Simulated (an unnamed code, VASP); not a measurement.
# YAlPt: VASP beside the unnamed code, part 2 of 2

One calculation is typed for both programs; each brings its own data sets. How far apart do they land? The cell is taken from a series of runs on this material, whose earlier steps may have relaxed, scaled, displaced or heated it; both programs get it as it stands.

VASP 6.6.1 and the unnamed code.

So far. Step 2 (VASP: single point, PBE): The run ends at a pressure of 1.35 GPa, with forces up to 0.071 eV/Å.

### 3. The unnamed code: single point, PBE

Level of this step: the unnamed code beside VASP: Kohn-Sham DFT, plane waves, PBE (unnamed code).

Unnamed-code runs on PAW files that the input asks for by source.

The same cell, functional, mesh and smearing now go to the unnamed code, which takes its cutoff from its data sets.

Contents of input.yaml:

```yaml
crystal:
  lattice:
    - [0.0, 4.41219268, 7.69669675]
    - [6.92693092, 4.41219268, 0.0]
    - [-6.92693092, 4.41219268, 0.0]
  atoms:
    - { symbol: "Y", position: [0.68330774, 0.79617356, 0.7705187] }
    - { symbol: "Y", position: [0.68330774, 0.29617356, 0.2705187] }
    - { symbol: "Y", position: [0.81669226, 0.9794813, 0.45382644] }
    - { symbol: "Y", position: [0.81669226, 0.4794813, 0.95382644] }
    - { symbol: "Y", position: [0.31669226, 0.70382644, 0.7294813] }
    - { symbol: "Y", position: [0.31669226, 0.20382644, 0.2294813] }
    - { symbol: "Y", position: [0.18330774, 0.5205187, 0.04617356] }
    - { symbol: "Y", position: [0.18330774, 0.0205187, 0.54617356] }
    - { symbol: Al, position: [0.06568916, 0.16563659, 0.01867425] }
    - { symbol: Al, position: [0.06568916, 0.66563659, 0.51867425] }
    - { symbol: Al, position: [0.43431084, 0.23132575, 0.58436341] }
    - { symbol: Al, position: [0.43431084, 0.73132575, 0.08436341] }
    - { symbol: Al, position: [0.93431084, 0.33436341, 0.48132575] }
    - { symbol: Al, position: [0.93431084, 0.83436341, 0.98132575] }
    - { symbol: Al, position: [0.56568916, 0.26867425, 0.91563659] }
    - { symbol: Al, position: [0.56568916, 0.76867425, 0.41563659] }
    - { symbol: Pt, position: [0.38572469, 0.070088235, 0.794187075] }
    - { symbol: Pt, position: [0.38572469, 0.570088235, 0.294187075] }
    - { symbol: Pt, position: [0.11427531, 0.455812925, 0.679911765] }
    - { symbol: Pt, position: [0.11427531, 0.955812925, 0.179911765] }
    - { symbol: Pt, position: [0.61427531, 0.429911765, 0.705812925] }
    - { symbol: Pt, position: [0.61427531, 0.929911765, 0.205812925] }
    - { symbol: Pt, position: [0.88572469, 0.044187075, 0.820088235] }
    - { symbol: Pt, position: [0.88572469, 0.544187075, 0.320088235] }
kpoints:
  mp_grid: { grid: [6, 6, 6] }
scf:
  occupations: { method: fermi_dirac, width: 0.08 }
  n_extra_bands: 16
hamiltonian:
  xc: pbe
  pseudopotentials: { kind: paw, source: dft }
output:
  forces: true
  core_levels:
    shells: { "Y": ["3d"], Pt: ["4f"], Al: ["2s"] }
    counted_from: fermi_level
    add_spin: false
```

Started as:

```sh
$ dft run input.yaml --threads 4 --pin off --max-ram 10240MiB --backend cpu --events-out ev --progress --plain --runs-dir out
```

Numbers of over 12 decimals in the logs are rounded to 6 here.

Output:

```text
scf.n_extra_bands = 16 over 160 filled bands (N_el = 320.0): the run solves 176 bands
Engine: dft, x86_64-unknown-linux-gnu
Pseudopotentials: kind: paw
Pseudopotential: Y, paw, valence charge 11, recommended cutoff 420 eV (normal), Y.paw
Pseudopotential: Al, paw, valence charge 11, recommended cutoff 900 eV (normal), Al.paw
Pseudopotential: Pt, paw, valence charge 18, recommended cutoff 570 eV (normal), Pt.paw
Functional definition: PBE
  parameter kappa = 0.804
  parameter beta = 0.066725
  exchange = pbe_x(kappa = kappa, mu = beta*pi^2/3)
  correlation = pbe_c(beta = beta)
Crystal: 24 atoms, lattice volume = 470.468 Å³
Basis set: ecut = 900 eV, 28869 PW (Γ), exchange–correlation on 180×162×162 points (8 copies of the dense FFT grid, shifted against one another)
Bands: 176, of which v1, the nominal top of the filled ones, is band 160 counted from 1 (159 counted from 0)
Symmetry: 16 space group operations
Space group: Pnma (ITA 62), of the structure as read, at distance tolerance 7.8e-5 Å
k-points: 46 of 216
Non-local potential: Y, projectors of the file, l = 0: 2, l = 1: 2, l = 2: 2, l = 3: 1
Non-local potential: Al, projectors of the file, l = 0: 2, l = 1: 2, l = 2: 1
Non-local potential: Pt, projectors of the file, l = 0: 2, l = 1: 2, l = 2: 2, l = 3: 2
PAW form: soft (Blöchl's): semilocal exchange-correlation on the pseudo side does not see the compensation charge
PAW one-centre angular grid: Y, 590 points (default); XC on 64 Gauss nodes
PAW one-centre angular grid: Al, 110 points (default); XC on 64 Gauss nodes
PAW one-centre angular grid: Pt, 590 points (default); XC on 64 Gauss nodes
Initial density: superposition of atomic densities (chi_scale 0.1, normalization cell, long waves kept (reshape's long-wave potential 0.00 eV rms))
Initial wavefunctions: pseudopotential atomic-orbital guess
Functional: x = pbe(κ = 0.804, μ = 0.219515), c = pbe(β = 0.066725)
SCF iter   1: F=—  HF=-150735.301264 eV  |F-HF|=—  |Δ(HF+E_count)|=         —  Δρ=2.01e-1  dr2=3.47e2  ethr=3.10e-3  ⟨swp⟩=6.4  Hψ=31468  notcnv=0
preconditioner: auto → Kerker (q_TF=auto, 2.559 Å⁻¹)  [metal: Δε(μ)=0.001 eV  Ē_g=3.800 eV  σ=0.080 eV  W_gap=0.00  n_scr=140 (ndim 8)  ℏωp=19.4 eV  f_vac=0.000  D(μ)=18.22/eV (n_scr^D=152)]
SCF iter   2: F=—  HF=-150690.861140 eV  |F-HF|=—  |Δ(HF+E_count)|=    4.44e1  Δρ=5.62e-2  dr2=2.40e1  ethr=3.10e-3  ⟨swp⟩=4.0  Hψ=20809  notcnv=0
SCF iter   3: F=—  HF=-150687.162201 eV  |F-HF|=—  |Δ(HF+E_count)|=    3.70e0  Δρ=1.51e-2  dr2=1.32e0  ethr=3.10e-3  ⟨swp⟩=3.2  Hψ=13500  notcnv=0
SCF iter   4: F=—  HF=-150686.944833 eV  |F-HF|=—  |Δ(HF+E_count)|=   2.17e-1  Δρ=3.04e-3  dr2=6.37e-2  ethr=4.12e-4  ⟨swp⟩=3.3  Hψ=12506  notcnv=0
SCF iter   5: F=—  HF=-150686.938780 eV  |F-HF|=—  |Δ(HF+E_count)|=   6.05e-3  Δρ=1.24e-3  dr2=1.38e-2  ethr=1.99e-5  ⟨swp⟩=1.1  Hψ=9783  notcnv=0
SCF iter   6: F=—  HF=-150686.936904 eV  |F-HF|=—  |Δ(HF+E_count)|=   1.88e-3  Δρ=2.79e-4  dr2=9.45e-4  ethr=4.30e-6  ⟨swp⟩=2.0  Hψ=10633  notcnv=0
SCF iter   7: F=—  HF=-150686.936734 eV  |F-HF|=—  |Δ(HF+E_count)|=   1.70e-4  Δρ=1.03e-4  dr2=1.20e-4  ethr=2.95e-7  ⟨swp⟩=2.0  Hψ=10939  notcnv=0
SCF iter   8: F=—  HF=-150686.936719 eV  |F-HF|=—  |Δ(HF+E_count)|=   1.55e-5  Δρ=3.77e-5  dr2=1.45e-5  ethr=3.76e-8  ⟨swp⟩=2.0  Hψ=10702  notcnv=0
SCF iter   9: F=—  HF=-150686.937577 eV  |F-HF|=—  |Δ(HF+E_count)|=   8.58e-4  Δρ=8.32e-6  dr2=6.81e-7  ethr=4.54e-9  ⟨swp⟩=2.0  Hψ=11021  notcnv=0
SCF iter  10: F=-150686.937577 eV  HF=-150686.937577 eV  |F-HF|=3.49e-10  |Δ(HF+E_count)|=   1.07e-7  Δρ=1.39e-6  dr2=6.68e-9  ethr=3.13e-11  ⟨swp⟩=8.4  Hψ=39643  notcnv=0
SCF 1 converged in 10 iterations: F = -150686.937577 eV  dr2 = 6.68e-9
  greatest PAW one-centre occupation: 0.995 electrons in one spin orbital (limit 2), on the Pt atom at site 23 (counted from 0), in its partial waves of l = 0
── core hole 1/3: 3d of Y 0 ──
── 3d of Y 0: 155.004 eV over the cell without the hole, in 10 iterations ──
── core hole 2/3: 2s of Al 8 ──
── 2s of Al 8: 110.470 eV over the cell without the hole, in 10 iterations ──
── core hole 3/3: 4f of Pt 16 ──
── 4f of Pt 16: 72.703 eV over the cell without the hole, in 10 iterations ──
SCF converged after 10 iterations
Free energy (F): -150686.937577 eV
Harris-Foulkes:  -150686.937577 eV  (|F-HF|=3.49e-10)
Internal energy: -150686.667836 eV  (E = F + TS)
E sigma→0 (E₀):  -150686.802707 eV
Entropy (-TS):   -0.269741 eV (-11.239 meV/atom)
Fermi energy:    14.266213 eV
--- Per-component energies (eV) ---
  E_band       = -6518.672971
  E_kinetic    = 10901.231947
  E_local      = -46317.053172  (includes V_loc(G=0)·N_el)
  E_nonlocal   = 9501.164227
  E_hartree    = 13430.948269
  E_xc         = -5576.682053
  E_vxc        = -5278.865422  (∫ρ·V_xc dr)
  E_paw        = -99312.634516  (= ΣΔE_a, less E_core_relax)
[...]
atom  14  Al    -0.07104373    -0.00000000     0.00309691
  atom  15  Al    -0.07104373     0.00000000    -0.00309691
  atom  16  Al    -0.07104373    -0.00000000    -0.00309691
  atom  17  Pt    -0.02897521     0.00000000     0.04736526
  atom  18  Pt    -0.02897521     0.00000000     0.04736526
  atom  19  Pt    -0.02897521     0.00000000    -0.04736526
  atom  20  Pt    -0.02897521     0.00000000    -0.04736526
  atom  21  Pt     0.02897521    -0.00000000    -0.04736526
  atom  22  Pt     0.02897521    -0.00000000    -0.04736526
  atom  23  Pt     0.02897521     0.00000000     0.04736526
  atom  24  Pt     0.02897521    -0.00000000     0.04736526
  max |Σ_I F_I| component: 2.78e-17 eV/Å
--- Band table (eV; the first three rows and the last of 46) ---
  k-point 0: bands = [... 156 lower, 13.4320, 13.7271, 13.8068, 14.0654, 14.7677, 14.7677, 14.7677, 14.7677, ... 12 higher]
  k-point 1: bands = [... 156 lower, 13.5862, 13.6310, 13.7773, 13.9866, 14.5135, 14.6014, 14.8536, 14.9389, ... 12 higher]
  k-point 2: bands = [... 156 lower, 13.6702, 13.8072, 13.8554, 14.1222, 14.2381, 14.3834, 14.6040, 14.7961, ... 12 higher]
  k-point 45: bands = [... 156 lower, 13.7901, 13.7901, 14.3368, 14.3368, 14.4027, 14.4027, 14.4209, 14.4209, ... 12 higher]
--- Core levels from the Fermi level (as output.core_levels.counted_from types it; a hole's nearest image at 8.2 Å) ---
  the holes have no spin, as output.core_levels.add_spin types it
  atom         alike  shell      binding/eV   shift/eV difference/eV images/eV   SCF
  Y 0              8     3d         155.004     +0.000       155.004         –    10
  Al 8             8     2s         110.470     +0.000       110.470         –    10
  Pt 16            8     4f          72.703     +0.000        72.703         –    10
  the dataset of Y with a 3d hole: scattering error 0.003 eV; free atom: Dirac core, large and small components
  the two lines of Y's 3d: 3d3/2 +1.226 eV and 3d5/2 -0.817 eV off its levels, 2 : 3 in strength
  the dataset of Al with a 2s hole: scattering error 0.035 eV (0.001 eV in the local channel); free atom: scalar-relativistic, large components (the file's core density is near none of the free atoms compared)
  the dataset of Pt with a 4f hole: scattering error 0.002 eV; free atom: Dirac core, large and small components
  the two lines of Pt's 4f: 4f5/2 +1.890 eV and 4f7/2 -1.418 eV off its levels, 3 : 4 in strength
```

Elapsed: 75 min, on 4 threads of Intel Xeon at 2.50GHz (Skylake/Cascade Lake), shared host; peak memory 8.5 GiB.

The column dr2 measures how far the density is from self-consistency, as an energy; F and HF (Harris–Foulkes) agree once it is small.

### 4. Side by side

Known differences besides the potentials themselves: the data sets hold 320 valence electrons in the unnamed code (on PAW files that the input asks for by source) and 192 in VASP; the cutoff is 900 eV in the unnamed code and 400 eV in VASP. Total energies have different zeros and are not compared.

Forces on 10 of the 24 atoms, those with the largest forces and the largest differences (eV/Å; atoms numbered as in POSCAR):

```
atom        unnamed x, y, z           VASP x, y, z
  Y1  -0.008, 0.000, -0.047  -0.007, 0.000, -0.049
  Y2  -0.008, 0.000, -0.047  -0.007, 0.000, -0.049
  Y6    0.008, 0.000, 0.047    0.007, 0.000, 0.049
Al10   0.071, 0.000, -0.003   0.070, 0.000, -0.004
Al11    0.071, 0.000, 0.003    0.070, 0.000, 0.004
Al12    0.071, 0.000, 0.003    0.070, 0.000, 0.004
Al13   -0.071, 0.000, 0.003   -0.070, 0.000, 0.004
Al14   -0.071, 0.000, 0.003   -0.070, 0.000, 0.004
Al15  -0.071, 0.000, -0.003  -0.070, 0.000, -0.004
Al16  -0.071, 0.000, -0.003  -0.070, 0.000, -0.004
```

The forces differ by 0.9 meV/Å r.m.s., which is 2.8 % of the r.m.s. force of 0.034 eV/Å (both taken over all components).

### 5. What came out

```json
{"r.m.s. force difference (single point, PBE)": "0.94 meV/Å"}
```

The r.m.s. force difference is 0.94 meV/Å (single point, PBE), within the 12 meV/Å picked in this series as the mark of a large difference. The data sets hold unlike numbers of valence electrons (320 in the unnamed code and 192 in VASP), so part of the differences may come from the potentials. How closely two codes agree says nothing of how well the functional describes the real material.

[Lines on the potential files, build, host, timing and source positions are cut from VASP's logs without a mark.]

[Logs are printed without paths, hosts, clocks, repeated set-up lines and the standing remarks that a program may print on its own settings, such as how far it seeks lower states.]

[Hosts, paths, dates, database ids (printed as entryN), source tags and the programs' standing remarks are cut or masked in the printed files.]

[VASP runs that did not converge can be left out without a line of their own.]
